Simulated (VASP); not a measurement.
## Cs4Cd2Cl7 (a cell with a defect): single point with PBE

The system is Cs4Cd2Cl7 (a cell with a defect).

```
Cs Cd Cl
1.0
     0.00000    5.20769    0.00000
     5.20769    0.00000    0.00000
     5.20769    5.20769  -16.71212
Cs Cd Cl
4 2 7
Cartesian
  2.6107 2.6343 -2.3733
  5.2152 5.2080 -5.9347
  5.2151 5.2080 -10.7834
  7.8181 7.8423 -14.3444
  0.0066 0.0371 -0.0030
  2.6114 2.0438 -8.3586
  2.6113 2.7630 -5.6826
  5.2146 5.2484 -2.6232
  0.0066 2.6407 -0.0027
  2.6105 0.0303 -0.0031
  5.2140 5.2482 -14.0949
  7.8191 7.9698 -11.0351
  5.2152 7.8220 -8.3590
```

- Program: VASP 6.6.1
- Task: single point
- Functional: PBE
- Potentials or basis: VASP PAW PBE potentials, release 64 (Cs_sv, Cd, Cl)
- Cutoff: 520 eV
- k mesh: 3 × 3 × 1
- Occupations: fermi-dirac, width 0.05 eV
- Spin: no spin polarisation
- Dipole correction: no
- Further INCAR settings: ALGO = Fast; EDIFF = 1e-07; NBANDS = 66

| Quantity | Value |
| --- | --- |
| Pressure | 1.6 GPa |
| Largest force | 0.024 eV/Å |
| Band gap on the k mesh | none (metal or under the smearing width) |

Forces on the atoms (eV/Å):
```
Cs   0.000 -0.001 -0.002
Cs   0.000  0.000  0.005
Cs   0.000  0.000 -0.005
Cs   0.000 -0.001  0.002
Cd   0.000  0.000  0.000
Cd   0.000 -0.016 -0.001
Cl   0.000  0.005  0.011
Cl   0.000  0.000 -0.023
Cl   0.000  0.000  0.000
Cl   0.000  0.000  0.000
Cl   0.000  0.000  0.024
Cl   0.000  0.005 -0.011
Cl   0.000  0.008  0.000
```

Stress tensor (GPa, compression positive):
```
1.84 0.00 0.00
0.00 0.89 0.00
0.00 0.00 2.21
```

Levels at points of the mesh, in eV from the Fermi level:
```
           k point  band 52  band 53  band 54  band 55  band 56  band 57
(0.00, 0.00, 0.00)    -3.30    -3.30    -3.24    -0.79     0.45     2.43
```

Wall time 2.8 min on 1 thread of Intel(R) Xeon(R) 6975P-C (Granite Rapids), on a shared host, peak memory 0.57 GiB.

Caveat: the k mesh is coarse (spacing up to 0.42 Å⁻¹), so the values aren't converged; an odd number of electrons without spin polarisation forces a metal; a magnetic or distorted state may lie lower. Spin-orbit coupling is left out, which matters for the levels of Cs.
